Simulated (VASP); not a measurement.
# Rb3Na (Fm-3m) in VASP: single point with PBEsol+D4

Aim: the single point of Rb3Na with PBEsol+D4.

Program: VASP 6.6.1. These are calculated values, not measurements. Logs are shortened: lines on timing, memory, paths and dates and some standing lists are left out, and cuts for length are marked.

### Step 1. The crystal as given

It takes space group Fm-3m (No. 225, cubic). Conventional cell: a = 10.672 Å, b = 10.672 Å, c = 10.672 Å, α = 90.00°, β = 90.00°, γ = 90.00°.

The cell comes from a database or a generator and needn't be the stable form of this composition.

### Step 2. Single point, PBEsol+D4

File INCAR:

```
SYSTEM = Rb3Na
ALGO = Normal ; EDIFF = 1E-6
ENCUT = 520 ; GGA = PS
ISIF = 2 ; ISMEAR = 1
IVDW = 13 ; LASPH = .TRUE.
LCHARG = .FALSE. ; LREAL = .FALSE.
LWAVE = .FALSE. ; NBANDS = 25
NELM = 100 ; PREC = Accurate
SIGMA = 0.05
```

File KPOINTS:

```
k-points
0
G
  4 4 4
  0 0 0
```

File POSCAR:

```
Rb3Na
1.0
    0.0000000000      5.3358184700      5.3358184700
    5.3358184700      0.0000000000      5.3358184700
    5.3358184700      5.3358184700      0.0000000000
Rb Na
3 1
Direct
    0.2500000000      0.2500000000      0.2500000000
    0.7500000000      0.7500000000      0.7500000000
    0.5000000000      0.5000000000      0.5000000000
    0.0000000000      0.0000000000      0.0000000000
```

Potentials or basis: VASP PAW PBE potentials, release 64 (Rb_sv, Na_pv).

On the command line:

```
$ cat potpaw_PBE.64/Rb_sv/POTCAR potpaw_PBE.64/Na_pv/POTCAR > POTCAR
$ mpirun -np 1 vasp_std > vasp.out
```

OUTCAR:

```text
SYSTEM = Rb3Na
   EDIFF = 1E-6
   ENCUT = 520
   GGA = PS
   ISIF = 2
   ISMEAR = 1
   IVDW = 13
   LASPH = .TRUE.
   LREAL = .FALSE.
   NELM = 100
   PREC = Accurate

 ion  position               nearest neighbor table
   1  0.250  0.250  0.250-   3 4.62   3 4.62   3 4.62   3 4.62   2 5.34   2 5.34   2 5.34   2 5.34
                             2 5.34   2 5.34
   2  0.750  0.750  0.750-   3 4.62   3 4.62   3 4.62   3 4.62   1 5.34   1 5.34   1 5.34   1 5.34
                             1 5.34   1 5.34
   3  0.500  0.500  0.500-   1 4.62   1 4.62   1 4.62   1 4.62   2 4.62   2 4.62   2 4.62   2 4.62

   4  0.000  0.000  0.000-

  LATTYP: Found a face centered cubic cell.
 ALAT       =    10.6716369400

  Lattice vectors:

 A1 = (   0.0000000000,   5.3358184700,   5.3358184700)
 A2 = (   5.3358184700,   0.0000000000,   5.3358184700)
 A3 = (   5.3358184700,   5.3358184700,   0.0000000000)

Analysis of symmetry for initial positions (statically):
=====================================================================
 Subroutine PRICEL returns:
 Original cell was already a primitive cell.

 Routine SETGRP: Setting up the symmetry group for a
 face centered cubic supercell.

 Subroutine GETGRP returns: Found 48 space group operations
 (whereof 48 operations were pure point group operations)
 out of a pool of 48 trial point group operations.

The static configuration has the point symmetry O_h .

Analysis of symmetry for dynamics (positions and initial velocities):
=====================================================================
 Subroutine PRICEL returns:
 Original cell was already a primitive cell.

 Routine SETGRP: Setting up the symmetry group for a
 face centered cubic supercell.

 Subroutine GETGRP returns: Found 48 space group operations
 (whereof 48 operations were pure point group operations)
 out of a pool of 48 trial point group operations.

The dynamic configuration has the point symmetry O_h .

 Subroutine INISYM returns: Found 48 space group operations
 (whereof 48 operations are pure point group operations),
 and found     1 'primitive' translations

----------------------------------------------------------------------------------------

                                     Primitive cell

  volume of cell :     303.8317

  direct lattice vectors                    reciprocal lattice vectors
     0.000000000  5.335818470  5.335818470    -0.093706336  0.093706336  0.093706336
     5.335818470  0.000000000  5.335818470     0.093706336 -0.093706336  0.093706336
     5.335818470  5.335818470  0.000000000     0.093706336  0.093706336 -0.093706336

  length of vectors
     7.545986847  7.545986847  7.545986847     0.162304135  0.162304135  0.162304135

  position of ions in fractional coordinates (direct lattice)
     0.250000000  0.250000000  0.250000000
     0.750000000  0.750000000  0.750000000
     0.500000000  0.500000000  0.500000000
     0.000000000  0.000000000  0.000000000

  ion indices of the primitive-cell ions
   primitive index   ion index
                 1           1
                 2           2
                 3           3
                 4           4

----------------------------------------------------------------------------------------

 KPOINTS: k-points

Automatic generation of k-mesh.
 Grid dimensions read from file:
 generate k-points for:    4    4    4

 Generating k-lattice:

  Cartesian coordinates                     Fractional coordinates (reciprocal lattice)
    -0.023426584  0.023426584  0.023426584     0.250000000  0.000000000  0.000000000
     0.023426584 -0.023426584  0.023426584     0.000000000  0.250000000  0.000000000
     0.023426584  0.023426584 -0.023426584     0.000000000  0.000000000  0.250000000

  Length of vectors
     0.040576034  0.040576034  0.040576034

  Shift w.r.t. Gamma in fractional coordinates (k-lattice)
     0.000000000  0.000000000  0.000000000

 Subroutine IBZKPT returns following result:
 ===========================================

 Found      8 irreducible k-points:

 Following reciprocal coordinates:
            Coordinates               Weight
  0.000000  0.000000  0.000000      1.000000
  0.250000  0.000000  0.000000      8.000000
  0.500000  0.000000  0.000000      4.000000
  0.250000  0.250000  0.000000      6.000000
  0.500000  0.250000  0.000000     24.000000
 -0.250000  0.250000  0.000000     12.000000
  0.500000  0.500000  0.000000      3.000000
 -0.250000  0.500000  0.250000      6.000000
   k-points           NKPTS =      8   k-points in BZ     NKDIM =      8   number of bands    NBANDS=     25
   number of dos      NEDOS =    301   number of ions     NIONS =      4
   total plane-waves  NPLWV = 175616
   dimension x,y,z NGX =    56 NGY =   56 NGZ =   56
   dimension x,y,z NGXF=   112 NGYF=  112 NGZF=  112
   ions per type =               3   1
   NGX,Y,Z   is equivalent  to a cutoff of  12.34, 12.34, 12.34 a.u.
   NGXF,Y,Z  is equivalent  to a cutoff of  24.67, 24.67, 24.67 a.u.
 SYSTEM =  Rb3Na
   PREC   = accura    normal or accurate (medium, high low for compatibility)
   ISTART =      0    job   : 0-new  1-cont  2-samecut
   ICHARG =      2    charge: 1-file 2-atom 10-const
   ISPIN  =      1    spin polarized calculation?
   LNONCOLLINEAR =      F non collinear calculations
   LSORBIT =      F    spin-orbit coupling
   LASPH  =      T    aspherical Exc in radial PAW
   ENCUT  =  520.0 eV  38.22 Ry    6.18 a.u.  14.03 14.03 14.03*2*pi/ulx,y,z
   NELM   =    100;   NELMIN=  2; NELMDL= -5     # of ELM steps
   EDIFF  = 0.1E-05   stopping-criterion for ELM
   LREAL  =      F    real-space projection
   EDIFFG = 0.1E-04   stopping-criterion for IOM
   NSW    =      0    number of steps for IOM
   IBRION =     -1    ionic relax: 0-MD 1-quasi-New 2-CG
   NFREE  =      0    steps in history (QN), initial steepest desc. (CG)
   ISIF   =      2    stress and relaxation
   ISYM   =      2    0-nonsym 1-usesym 2-fastsym
   POTIM  = 0.5000    time-step for ionic-motion
   TEBEG  =    0.0;   TEEND  =   0.0 temperature during run
   PSTRESS=    0.0 pullay stress
   NELECT =      34.0000    total number of electrons
   NUPDOWN=      -1.0000    fix difference up-down
   EMIN   =  10.00;   EMAX   =-10.00  energy-range for DOS
   EFERMI =   0.00;   METHOD = LEGACY
   ISMEAR =     1;   SIGMA  =   0.05  broadening in eV -4-tet -1-fermi 0-gaus
   EFERMI_NEDOS =   21; number of points for ismear=-14 and -15
   IALGO  =     38    algorithm
   IMIX   =      4    mixing-type and parameters
     AMIX     =   0.40;   BMIX     =  1.00
     AMIX_MAG =   1.60;   BMIX_MAG =  1.00
  volume/ion in A,a.u.               =      75.96       512.59
  Fermi-wavevector in a.u.,A,eV,Ry     =   0.788903  1.490810  8.467823  0.622367
  Thomas-Fermi vector in A             =   1.893937
   LORBIT       =      0    0 simple, 1 ext, 2 COOP (PROOUT), +10 PAW based schemes
   GGA     = PS    functional components
   LHFCALC =     F    Hartree Fock is set to
   AEXX    =    0.0000 exact exchange contribution
   IVDW    =    13    specifies the selected vdW correction
   LEPSILON=     F    determine dielectric tensor
   LRPA    =     F    only Hartree local field effects (RPA)
 non-spin polarized calculation
 Methfessel and Paxton  Order N= 1 SIGMA  =   0.05
  energy-cutoff  :      520.00
  volume of cell :      303.83
 maximum number of plane-waves:      8212
   NGX = 29   NGY = 29   NGZ = 29

 number of electron      33.9999993 magnetization

 Free energy of the ion-electron system (eV)
  ---------------------------------------------------
  ext. energy  EPLUGINS =         0.00000000
  ---------------------------------------------------
  free energy    TOTEN  =        -4.35165272 eV

  energy without entropy =       -4.34998176  energy(sigma->0) =       -4.35109574

 E-fermi :   0.0640     XC(G=0):  -5.7171

 val. band max:       -0.1499010894   @ k =  -0.2500   0.2500   0.0000
 cond. band min:       0.0791704409   @ k =  -0.2500   0.2500   0.0000
 fundamental gap:      0.2290715302
 Fermi energy:         0.0640284794

 k-point     1 :       0.0000    0.0000    0.0000
  band No.  band energies     occupation
      1     -28.8813      2.00000
      2     -28.7679      2.00000
      3     -28.7665      2.00000
      4     -25.1142      2.00000
      5     -25.1142      2.00000
      6     -25.1142      2.00000
[... 17 lines left out ...]
     24       1.8008      0.00000
     25       2.1620      0.00000

 k-point     2 :       0.2500    0.0000    0.0000
  band No.  band energies     occupation
      1     -28.8812      2.00000
      2     -28.7678      2.00000
      3     -28.7668      2.00000
      4     -25.1142      2.00000
      5     -25.1142      2.00000
      6     -25.1142      2.00000
[... 17 lines left out ...]
     24       2.0463      0.00000
     25       2.5720      0.00000

 k-point     3 :       0.5000    0.0000    0.0000
  band No.  band energies     occupation
      1     -28.8811      2.00000
      2     -28.7674      2.00000
      3     -28.7673      2.00000
      4     -25.1142      2.00000
      5     -25.1142      2.00000
      6     -25.1142      2.00000
[... 17 lines left out ...]
     24       2.4734      0.00000
     25       2.4734      0.00000

 k-point     4 :       0.2500    0.2500    0.0000
  band No.  band energies     occupation
      1     -28.8812      2.00000
      2     -28.7678      2.00000
      3     -28.7668      2.00000
      4     -25.1142      2.00000
      5     -25.1142      2.00000
      6     -25.1142      2.00000
[... 17 lines left out ...]
     24       2.3597      0.00000
     25       3.1717      0.00000

 k-point     5 :       0.5000    0.2500    0.0000
  band No.  band energies     occupation
      1     -28.8810      2.00000
      2     -28.7675      2.00000
      3     -28.7672      2.00000
      4     -25.1142      2.00000
      5     -25.1142      2.00000
      6     -25.1142      2.00000
[... 17 lines left out ...]
     24       2.6212      0.00000
     25       2.6819      0.00000

 k-point     6 :      -0.2500    0.2500    0.0000
  band No.  band energies     occupation
      1     -28.8811      2.00000
      2     -28.7676      2.00000
      3     -28.7671      2.00000
      4     -25.1142      2.00000
      5     -25.1142      2.00000
      6     -25.1142      2.00000
[... 17 lines left out ...]
     24       2.3195      0.00000
     25       2.8143      0.00000

 k-point     7 :       0.5000    0.5000    0.0000
  band No.  band energies     occupation
      1     -28.8810      2.00000
      2     -28.7677      2.00000
      3     -28.7671      2.00000
      4     -25.1142      2.00000
      5     -25.1142      2.00000
      6     -25.1142      2.00000
[... 17 lines left out ...]
     24       2.8749      0.00000
     25       2.9935      0.00000

 k-point     8 :      -0.2500    0.5000    0.2500
  band No.  band energies     occupation
      1     -28.8810      2.00000
      2     -28.7674      2.00000
      3     -28.7674      2.00000
      4     -25.1142      2.00000
      5     -25.1142      2.00000
      6     -25.1142      2.00000
[... 17 lines left out ...]
     24       2.9377      0.00000
     25       3.1494      0.00000

------------------------ aborting loop because EDIFF is reached ----------------------------------------

  DFT-D4 for vdW energy calculation

  Edisp (eV):   -0.17670

  FORCE on cell =-STRESS in cart. coord.  units (eV):
  Direction    XX          YY          ZZ          XY          YZ          ZX
  --------------------------------------------------------------------------------------
  -------------------------------------------------------------------------------------
  Total      -0.53939    -0.53939    -0.53939     0.00000     0.00000    -0.00000
  in kB      -2.84434    -2.84434    -2.84434     0.00000     0.00000    -0.00000
  external pressure =       -2.84 kB  Pullay stress =        0.00 kB

 VOLUME and BASIS-vectors are now :
 -----------------------------------------------------------------------------
  energy-cutoff  :      520.00
  volume of cell :      303.83
      direct lattice vectors                 reciprocal lattice vectors
     0.000000000  5.335818470  5.335818470    -0.093706336  0.093706336  0.093706336
     5.335818470  0.000000000  5.335818470     0.093706336 -0.093706336  0.093706336
     5.335818470  5.335818470  0.000000000     0.093706336  0.093706336 -0.093706336

 POSITION                                       TOTAL-FORCE (eV/Angst)
 -----------------------------------------------------------------------------------
      2.66791      2.66791      2.66791         0.000000     -0.000000     -0.000000
      8.00373      8.00373      8.00373        -0.000000      0.000000      0.000000
      5.33582      5.33582      5.33582         0.000000      0.000000      0.000000
      0.00000      0.00000      0.00000         0.000000      0.000000      0.000000
 -----------------------------------------------------------------------------------
    total drift:                                0.000000      0.000000      0.000000

  FREE ENERGIE OF THE ION-ELECTRON SYSTEM (eV)
  ---------------------------------------------------
  free  energy   TOTEN  =        -4.5283491197 eV

  energy  without entropy=       -4.5266781600  energy(sigma->0) =       -4.52779213
```

Run time: 62 s. Hardware: 1 thread of AMD EPYC 7R43 (Zen 3), shared host; peak memory 0.38 GiB.

What came out:

```
Free energy                : -4.5283 eV
Pressure                   : -0.3 GPa
Band gap on the k mesh     : none (metal or under the smearing width)
Dispersion energy per atom : -0.044 eV
```

Caveat: the PAW data sets were made with another functional, which shifts forces and pressure a little; pairwise dispersion overbinds metals, which lowers pressure and volume.
